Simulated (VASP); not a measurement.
# LiMgAlH6 (P1) in VASP: notebook

One crystal, LiMgAlH6, is run at these levels: PBE; tasks: single point.

Program: VASP 6.6.1. These are calculated values, not measurements. Logs are shortened: lines on timing, memory, paths and dates and some standing lists are left out, and cuts for length are marked.

## (1) Starting point

The typed cell holds 27 atoms: a = 8.081 Å, b = 8.081 Å, c = 4.417 Å, α = 90.00°, β = 90.00°, γ = 120.00°.

The cell comes from a database or a generator and needn't be the stable form of this composition.

## (2) Single point, PBE

Contents of INCAR:

```
SYSTEM = LiMgAlH6
ALGO = Normal
EDIFF = 1E-7
ENCUT = 520
GGA = PE
ISIF = 2
ISMEAR = -1
LASPH = .True.
LCHARG = .True.
LELF = .True.
LREAL = Auto
LVHAR = .True.
LWAVE = .False.
NBANDS = 40
NELM = 60
PREC = Accurate
SIGMA = 0.05
```

Contents of KPOINTS:

```
k-points
0
Gamma
  1 1 2
  0 0 0
```

Contents of POSCAR:

```
LiMgAlH6
1.0
    8.0805030000      0.0000000000      0.0000000000
   -4.0402520000      6.9979210000      0.0000000000
    0.0000000000      0.0000000000      4.4174980000
Li Mg Al H
3 3 3 18
Direct
    0.3242324586      0.3331132203      0.5485231685
   -0.0466250226      0.6947206177      0.4555519889
    0.7009153757      0.0111747475      0.4820828442
    0.6568861058      0.6615107544      0.0205319844
    0.0239396853      0.3802843730      0.0160045347
    0.3549357156     -0.0175337790      0.0237917482
    0.0197991384      0.0162333927     -0.0306734717
    0.3367801486      0.6776441174      0.5080024937
    0.6387758062      0.3302838086      0.4923601550
    0.2020160787      0.0756367498      0.7217886686
    0.9297890830      0.7982084965      0.7969896081
    0.9363335720      0.1286667855      0.7262029321
    0.1343987455      0.9113563871      0.1873232314
    0.7973420164      0.9048258761      0.1456027824
    0.1502860581      0.2220373737      0.1748727447
    0.8713811205      0.4687820854      0.7041089775
    0.5941212816      0.1333824717      0.6664632333
    0.5884842295      0.4510482470      0.7307303818
    0.4353246415      0.5980919190      0.2717375311
    0.1380113508      0.5946909089      0.2807697932
    0.4467273402      0.8968949492      0.3413697075
    0.5597574426      0.7765163396      0.7222187763
    0.2569815705      0.4894596552      0.7251616186
    0.2449188876      0.7752159534      0.7415509866
    0.8265060306      0.2919581401      0.2653991015
    0.4249330352      0.2275532976      0.2520431249
    0.7481542928      0.5420609921      0.2329825616
```

Potentials or basis: VASP PAW PBE potentials, release 64 (Li_sv, Mg, Al, H).

On the command line:

```bash
$ cat potpaw_PBE.64/Li_sv/POTCAR potpaw_PBE.64/Mg/POTCAR potpaw_PBE.64/Al/POTCAR potpaw_PBE.64/H/POTCAR > POTCAR
$ mpirun -np 1 vasp_std > vasp.out
```

OUTCAR:

```text
SYSTEM = LiMgAlH6
   EDIFF = 1E-7
   ENCUT = 520
   GGA = PE
   ISIF = 2
   ISMEAR = -1
   LASPH = .True.
   LREAL = Auto
   NELM = 60
   PREC = Accurate

 ion  position               nearest neighbor table
   1  0.324  0.333  0.549-   9 2.57   8 2.74
   2  0.953  0.695  0.456-   9 2.77   4 2.98
   3  0.701  0.011  0.482-   8 2.83   9 2.86
   4  0.657  0.662  0.021-  27 1.75  14 1.80  19 1.94  18 1.97  22 1.99  11 2.15   7 2.91   2 2.98
                             9 3.34   8 3.42   8 3.49   9 3.50
   5  0.024  0.380  0.016-  25 1.77  20 1.90  23 2.08  15 2.12  16 2.19  12 2.20   7 2.93   8 3.29
                             8 3.34
   6  0.355  0.982  0.024-  13 1.73  21 1.87  24 1.91  26 2.03  10 2.19   7 2.86   8 3.21   8 3.30
                             9 3.32   9 3.50
   7  0.020  0.016  0.969-  10 1.70  11 1.71  15 1.72  14 1.74  12 1.75  13 1.81   6 2.86   4 2.91
                             5 2.93
   8  0.337  0.678  0.508-  19 1.63  23 1.63  24 1.68  21 1.70  20 1.72  22 1.83   1 2.74   3 2.83
                             6 3.21   5 3.29   6 3.30   5 3.34   4 3.42   4 3.49
   9  0.639  0.330  0.492-  18 1.62  17 1.64  26 1.84  27 1.87  16 1.89  25 1.97   1 2.57   2 2.77
                             3 2.86   6 3.32   4 3.34   6 3.50   4 3.50
  10  0.202  0.076  0.722-   7 1.70   6 2.19
  11  0.930  0.798  0.797-   7 1.71   4 2.15
  12  0.936  0.129  0.726-   7 1.75   5 2.20
  13  0.134  0.911  0.187-   6 1.73   7 1.81
  14  0.797  0.905  0.146-   7 1.74   4 1.80
  15  0.150  0.222  0.175-   7 1.72   5 2.12
  16  0.871  0.469  0.704-   9 1.89   5 2.19
  17  0.594  0.133  0.666-   9 1.64
  18  0.588  0.451  0.731-   9 1.62   4 1.97
  19  0.435  0.598  0.272-   8 1.63   4 1.94
  20  0.138  0.595  0.281-   8 1.72   5 1.90
  21  0.447  0.897  0.341-   8 1.70   6 1.87
  22  0.560  0.777  0.722-   8 1.83   4 1.99
  23  0.257  0.489  0.725-   8 1.63   5 2.08
  24  0.245  0.775  0.742-   8 1.68   6 1.91
  25  0.827  0.292  0.265-   5 1.77   9 1.97
  26  0.425  0.228  0.252-   9 1.84   6 2.03
  27  0.748  0.542  0.233-   4 1.75   9 1.87

  LATTYP: Found a hexagonal cell.
 ALAT       =     8.0805030000
 C/A-ratio  =     0.5466860169

  Lattice vectors:

 A1 = (   8.0805030000,   0.0000000000,   0.0000000000)
 A2 = (  -4.0402520000,   6.9979210000,   0.0000000000)
 A3 = (   0.0000000000,   0.0000000000,   4.4174980000)

Analysis of symmetry for initial positions (statically):
=====================================================================
 Subroutine PRICEL returns:
 Original cell was already a primitive cell.

 Routine SETGRP: Setting up the symmetry group for a
 hexagonal supercell.

 Subroutine GETGRP returns: Found  1 space group operations
 (whereof  1 operations were pure point group operations)
 out of a pool of 24 trial point group operations.

The static configuration has the point symmetry C_1 .

Analysis of symmetry for dynamics (positions and initial velocities):
=====================================================================
 Subroutine PRICEL returns:
 Original cell was already a primitive cell.

 Routine SETGRP: Setting up the symmetry group for a
 hexagonal supercell.

 Subroutine GETGRP returns: Found  1 space group operations
 (whereof  1 operations were pure point group operations)
 out of a pool of 24 trial point group operations.

The dynamic configuration has the point symmetry C_1 .

 Subroutine INISYM returns: Found  1 space group operations
 (whereof  1 operations are pure point group operations),
 and found     1 'primitive' translations

----------------------------------------------------------------------------------------

                                     Primitive cell

  volume of cell :     249.7950

  direct lattice vectors                    reciprocal lattice vectors
     8.080503000  0.000000000  0.000000000     0.123754672  0.071449801  0.000000000
    -4.040252000  6.997921000  0.000000000     0.000000000  0.142899584  0.000000000
     0.000000000  0.000000000  4.417498000     0.000000000  0.000000000  0.226372485

[... 48 lines left out ...]
   IALGO  =     38    algorithm
   IMIX   =      4    mixing-type and parameters
     AMIX     =   0.40;   BMIX     =  1.00
     AMIX_MAG =   1.60;   BMIX_MAG =  1.00
  volume/ion in A,a.u.               =       9.25        62.43
  Fermi-wavevector in a.u.,A,eV,Ry     =   0.903573  1.707506 11.108402  0.816444
  Thomas-Fermi vector in A             =   2.026915
   LORBIT       =      0    0 simple, 1 ext, 2 COOP (PROOUT), +10 PAW based schemes
   GGA     = PE    functional components
   LHFCALC =     F    Hartree Fock is set to
   AEXX    =    0.0000 exact exchange contribution
   IVDW    =     0    specifies the selected vdW correction
   LEPSILON=     F    determine dielectric tensor
   LRPA    =     F    only Hartree local field effects (RPA)
 non-spin polarized calculation
  energy-cutoff  :      520.00
  volume of cell :      249.80
 maximum number of plane-waves:      6748
   NGX = 31   NGY = 31   NGZ = 17

 number of electron      42.0000012 magnetization

 Free energy of the ion-electron system (eV)
  ---------------------------------------------------
  ext. energy  EPLUGINS =         0.00000000
  ---------------------------------------------------
  free energy    TOTEN  =       -84.79268401 eV

  energy without entropy =      -84.79268401  energy(sigma->0) =      -84.79268401

 E-fermi :   1.6778     XC(G=0):  -8.4129

 val. band max:        0.4300985831   @ k =   0.0000   0.0000   0.0000
 cond. band min:       3.2502609594   @ k =   0.0000   0.0000   0.0000
 fundamental gap:      2.8201623763
 Fermi energy:         1.6778315999

 k-point     1 :       0.0000    0.0000    0.0000
  band No.  band energies     occupation
      1     -44.2165      2.00000
      2     -44.0009      2.00000
      3     -43.8522      2.00000
      4      -7.3985      2.00000
      5      -6.0052      2.00000
      6      -5.8118      2.00000
[... 25 lines left out ...]
     32       6.8984      0.00000
     33       7.0830      0.00000

 k-point     2 :       0.0000    0.0000    0.5000
  band No.  band energies     occupation
      1     -44.2165      2.00000
      2     -44.0008      2.00000
      3     -43.8522      2.00000
      4      -6.2227      2.00000
      5      -6.0271      2.00000
      6      -5.2111      2.00000
[... 25 lines left out ...]
     32       7.0961      0.00000
     33       7.3814      0.00000
 [bands above 33 left out]

------------------------ aborting loop because EDIFF is reached ----------------------------------------

  FORCE on cell =-STRESS in cart. coord.  units (eV):
  Direction    XX          YY          ZZ          XY          YZ          ZX
  --------------------------------------------------------------------------------------
  -------------------------------------------------------------------------------------
  Total       -0.6283463      1.0112146      3.6151986     -0.8297526      0.6454393     -3.0260534
  in kB       -4.0301931      6.4858983     23.1877685     -5.3220066      4.1398272    -19.4090099
  external PRESSURE =       8.5478246 kB  Pullay stress =       0.0000000 kB

 VOLUME and BASIS-vectors are now :
 -----------------------------------------------------------------------------
  energy-cutoff  :      520.00
  volume of cell :      249.80
      direct lattice vectors                 reciprocal lattice vectors
     8.080503000  0.000000000  0.000000000     0.123754672  0.071449801  0.000000000
    -4.040252000  6.997921000  0.000000000     0.000000000  0.142899584  0.000000000
     0.000000000  0.000000000  4.417498000     0.000000000  0.000000000  0.226372485

 POSITION                                       TOTAL-FORCE (eV/Angst)
 -----------------------------------------------------------------------------------
      1.27410      2.33110      2.42310        -0.317777     -0.426538     -0.196878
      4.89690      4.86160      2.01240         0.635715      0.150403      0.247254
      5.61860      0.07820      2.12960         0.355470      0.088735     -0.035550
      2.63530      4.62920      0.09070        -0.544014      0.049156     -0.939102
     -1.34300      2.66120      0.07070         0.078278      0.098702     -0.836775
     -1.10135      6.87522      0.10510         0.341963      0.255277     -0.785470
[... 19 lines left out ...]
      2.51430      1.59240      1.11340         0.894882      0.398723      0.496652
      3.85540      3.79330      1.02920         0.297898     -0.478330      0.715408
 -----------------------------------------------------------------------------------
    total drift:                               -0.009119      0.003516     -0.001623

  FREE ENERGIE OF THE ION-ELECTRON SYSTEM (eV)
  ---------------------------------------------------
  free  energy   TOTEN  =       -84.7926840060 eV

  energy  without entropy=      -84.7926840059  energy(sigma->0) =      -84.79268401
```

Wall time 47 s (1 thread of Intel Xeon Platinum 8559C (Emerald Rapids), shared host); peak memory 0.33 GiB.

What came out:

```yaml
Free_energy: -84.7927 eV
Largest_force: 2.306 eV/Å
Band_gap_on_the_k_mesh: 2.82 eV, direct
```

Forces in eV/Å, atoms in the order of the input:
```
Li  -0.318 -0.427 -0.197
Li   0.636  0.150  0.247
Li   0.355  0.089 -0.036
Mg  -0.544  0.049 -0.939
Mg   0.078  0.099 -0.837
Mg   0.342  0.255 -0.785
Al   0.366 -0.276 -0.447
Al  -0.175  0.897  0.334
Al   2.002  0.693 -0.911
H    0.547  0.499  0.192
H   -0.678 -0.261 -0.198
H   -0.194  0.150  0.285
H   -1.058 -0.187  0.526
H    0.031  0.624  0.844
H   -0.627  0.260  0.108
H    0.045 -0.322 -0.070
H   -0.416 -0.253  0.773
H   -1.092 -0.120  0.155
H    0.693 -0.574 -0.459
H   -0.034 -0.016 -0.102
H    0.201  0.194 -0.642
H   -0.094  0.066 -0.051
H   -0.182 -0.771  0.443
H   -0.122  0.129  0.253
H   -0.955 -0.867  0.301
H    0.895  0.399  0.497
H    0.298 -0.478  0.715
```

Caveat: the k mesh is coarse (spacing up to 0.90 Å⁻¹), so the values aren't converged; the cutoff is under 1.25 times the usual one of these potentials, so pressure, stress and relaxed cells hold a basis-set (Pulay) error; forces of over 1 eV/Å show positions far from the minimum, so gaps and moduli don't describe the material at rest. PBE gaps usually lie below the measured ones, often by a third to a half.

## (3) Single point, PBE

Contents of INCAR:

```
PREC = Accurate
ENCUT = 520
EDIFF = 1E-7
ISMEAR = -1
SIGMA = 0.05
LREAL = Auto
LASPH = T
NELM = 80
ALGO = Normal
ISIF = 2
LWAVE = F
LCHARG = F
GGA = PE
NBANDS = 40
```

Contents of KPOINTS:

```
Automatic mesh
0
Gamma
  1 1 2
```

Contents of POSCAR:

```
LiMgAlH6
1.0
    8.0805030000      0.0000000000      0.0000000000
   -4.0402520000      6.9979210000      0.0000000000
    0.0000000000      0.0000000000      4.4174980000
Li Mg Al H
3 3 3 18
Direct
    0.2975638758      0.2818551395      0.5221054995
    0.0190757903      0.7318459297      0.5403284846
    0.7012694628      0.0033438503      0.4854784315
    0.6145577628      0.6410332440     -0.0431692329
   -0.0048432812      0.3686809268      0.0134238884
    0.3250791079     -0.0209633690      0.0157102505
   -0.0194705727      0.0188770351      0.0525184165
    0.3253198219      0.6630397800      0.4837127261
    0.6730828009      0.3362284313      0.5495418447
    0.1669419627      0.0804095959      0.8035091357
    0.8788297452      0.7801459891      0.8531978962
    0.8661915791      0.0946138146      0.8363557833
    0.1007654649      0.9419797680      0.2815168224
    0.7627157609      0.9017821150      0.2666441502
    0.0849960741      0.2429578728      0.2386645110
    0.8586570006      0.4411310159      0.8060218703
    0.5508129036      0.1579469102      0.8114548099
    0.5144346033      0.4199961674      0.8023319988
    0.4373504050      0.5363307188      0.3770233739
    0.1153675885      0.5908612001      0.2507754389
    0.4681606668      0.8839482469      0.2830335181
    0.5217573051      0.7936785797      0.6665764195
    0.2246355222      0.4742694294      0.7232600898
    0.2386723611      0.7616833628      0.7565368451
    0.7787482067      0.2535181520      0.3266328587
    0.4576471653      0.2238521984      0.2881721735
    0.7651561198      0.5699264110      0.3721790027
```

Potentials or basis: VASP PAW PBE potentials, release 64 (Li_sv, Mg, Al, H).

On the command line:

```bash
$ cat potpaw_PBE.64/Li_sv/POTCAR potpaw_PBE.64/Mg/POTCAR potpaw_PBE.64/Al/POTCAR potpaw_PBE.64/H/POTCAR > POTCAR
$ mpirun -np 1 vasp_std > vasp.out
```

Run time: 46 s. Hardware: 1 thread of Intel Xeon Platinum 8559C (Emerald Rapids), shared host; peak memory 0.33 GiB.

It converged, with:

```yaml
Free_energy: -84.6923 eV
Largest_force: 1.832 eV/Å
Band_gap_on_the_k_mesh: 2.87 eV, direct
```

Forces in eV/Å, atoms in the order of the input:
```
Li  -0.093  0.207  0.056
Li  -0.491 -0.238  0.058
Li  -0.732  0.502  0.837
Mg  -0.086  0.875  0.820
Mg   0.109  0.033 -0.156
Mg   0.265  0.576  0.353
Al   0.123 -1.177  0.095
Al   0.054 -0.061 -0.204
Al  -1.529  0.715 -0.106
H    0.247  0.170  0.032
H   -0.183  0.426  0.132
H   -0.264  0.514 -0.471
H    0.299 -0.214  0.062
H    1.266 -0.403 -1.044
H    0.450 -0.528  0.187
H   -0.409  0.306 -0.434
H    0.463 -0.276 -0.546
H    0.469 -0.780 -0.684
H   -0.327  0.502 -1.193
H    0.458  0.320  0.560
H   -0.847 -0.305 -0.542
H    1.113 -0.080  1.453
H   -0.353 -0.499  0.409
H   -0.681  0.287 -0.274
H    0.333 -0.296 -0.042
H    0.190  0.150  0.502
H    0.157 -0.727  0.139
```

Levels at points of the mesh, in eV from the valence-band top:
| k point | band 18 | band 19 | band 20 | band 21 | band 22 | band 23 | band 24 | band 25 |
| --- | --- | --- | --- | --- | --- | --- | --- | --- |
| (0.00, 0.00, 0.00) | -0.54 | -0.41 | -0.27 | 0.00 | 2.87 | 4.00 | 4.62 | 4.92 |
| (0.00, 0.00, 0.50) | -0.92 | -0.80 | -0.64 | -0.42 | 4.21 | 4.85 | 5.03 | 5.10 |

Caveat: the k mesh is coarse (spacing up to 0.90 Å⁻¹), so the values aren't converged; the cutoff is under 1.25 times the usual one of these potentials, so pressure, stress and relaxed cells hold a basis-set (Pulay) error; forces of over 1 eV/Å show positions far from the minimum, so gaps and moduli don't describe the material at rest.

## (4) Single point, PBE

Contents of INCAR:

```
SYSTEM = LiMgAlH6
ALGO = Normal
EDIFF = 1E-7
ENCUT = 520
GGA = PE
ISIF = 2
ISMEAR = -1
LASPH = .True.
LCHARG = .True.
LELF = .True.
LREAL = Auto
LVHAR = .True.
LWAVE = .False.
NBANDS = 40
NELM = 80
PREC = Accurate
SIGMA = 0.05
```

Contents of KPOINTS:

```
k-points
0
Gamma
  1 1 2
  0 0 0
```

Contents of POSCAR:

```
LiMgAlH6
1.0
    8.0805030000      0.0000000000      0.0000000000
   -4.0402520000      6.9979210000      0.0000000000
    0.0000000000      0.0000000000      4.4174980000
Li Mg Al H
3 3 3 18
Direct
    0.2611887194      0.2642499108      0.5093833659
   -0.0548625508      0.6876756682      0.4965480460
    0.7017795354     -0.0254361260      0.5451275813
    0.6066800413      0.5965914734      0.0280928254
   -0.0263751963      0.3493037432     -0.0174080441
    0.3429132900      0.0168335710      0.0025806463
   -0.0325485186     -0.0246787582      0.0009734017
    0.2932878778      0.6477352345      0.5075950232
    0.6431406343      0.3202522578      0.5252973516
    0.1591553027      0.0826816993      0.7945674226
    0.8154097771      0.7596113188      0.7521225816
    0.8638082070      0.0942279857      0.8470632018
    0.0954948963      0.8788181518      0.1831806149
    0.7737111361      0.8381346403      0.2419695493
    0.0707100601      0.2044607248      0.2479231456
    0.8617506533      0.4714257277      0.7171253954
    0.5305924550      0.0733503565      0.7370008996
    0.5050350241      0.3494180629      0.7970122454
    0.3945549294      0.5281854425      0.2173854974
    0.0973910798      0.5311720438      0.2800454013
    0.4233445025      0.8406496730      0.2302660918
    0.4984985136      0.7292165773      0.7464859067
    0.1691890428      0.4341146463      0.7153596900
    0.2102339803      0.7783168744      0.6967971463
    0.7688926810      0.2512317587      0.3119639217
    0.4246383436      0.1900850267      0.3490210975
    0.7055029671      0.5092798275      0.2914319373
```

On the command line:

```bash
$ cat potpaw_PBE.64/Li_sv/POTCAR potpaw_PBE.64/Mg/POTCAR potpaw_PBE.64/Al/POTCAR potpaw_PBE.64/H/POTCAR > POTCAR
$ mpirun -np 1 vasp_std > vasp.out
```

Run time: 41 s. Hardware: 1 thread of Intel Xeon Platinum 8559C (Emerald Rapids), shared host; peak memory 0.33 GiB.

It converged, with:

- Free energy: -85.2182 eV
- Largest force: 1.427 eV/Å
- Band gap on the k mesh: 2.70 eV, direct

Forces in eV/Å, atoms in the order of the input:
```
Li  -0.147  0.378 -0.069
Li   0.348  0.281 -0.163
Li  -0.460 -0.280 -0.277
Mg  -0.495  0.565 -0.950
Mg  -0.046  0.049  0.618
Mg   0.343 -0.757  0.316
Al  -0.476 -0.295  1.060
Al   0.661  0.620 -0.691
Al   0.041 -0.865  0.389
H    0.497  0.213 -0.505
H    0.485  0.583  0.342
H   -0.115 -0.236 -0.358
H   -0.479 -0.087  0.128
H   -0.001  0.550  0.012
H   -0.002 -0.821 -0.411
H   -0.204 -0.671  0.333
H    0.619  0.888 -0.416
H   -0.075  0.571 -0.129
H   -0.766 -0.360  1.150
H   -0.369  0.421 -0.030
H   -0.298 -0.023  0.539
H   -0.161 -0.122 -0.487
H    0.549  0.133 -0.276
H   -0.129 -0.245  0.020
H    0.086 -0.481 -0.247
H   -0.061 -0.011 -0.452
H    0.658  0.002  0.555
```

Levels at points of the mesh, in eV from the valence-band top:
| k point | band 19 | band 20 | band 21 | band 22 | band 23 | band 24 |
| --- | --- | --- | --- | --- | --- | --- |
| (0.00, 0.00, 0.00) | -0.61 | -0.25 | 0.00 | 2.70 | 3.88 | 4.80 |
| (0.00, 0.00, 0.50) | -0.84 | -0.83 | -0.51 | 4.41 | 4.47 | 4.82 |

Caveat: the k mesh is coarse (spacing up to 0.90 Å⁻¹), so the values aren't converged; the cutoff is under 1.25 times the usual one of these potentials, so pressure, stress and relaxed cells hold a basis-set (Pulay) error; forces of over 1 eV/Å show positions far from the minimum, so gaps and moduli don't describe the material at rest.
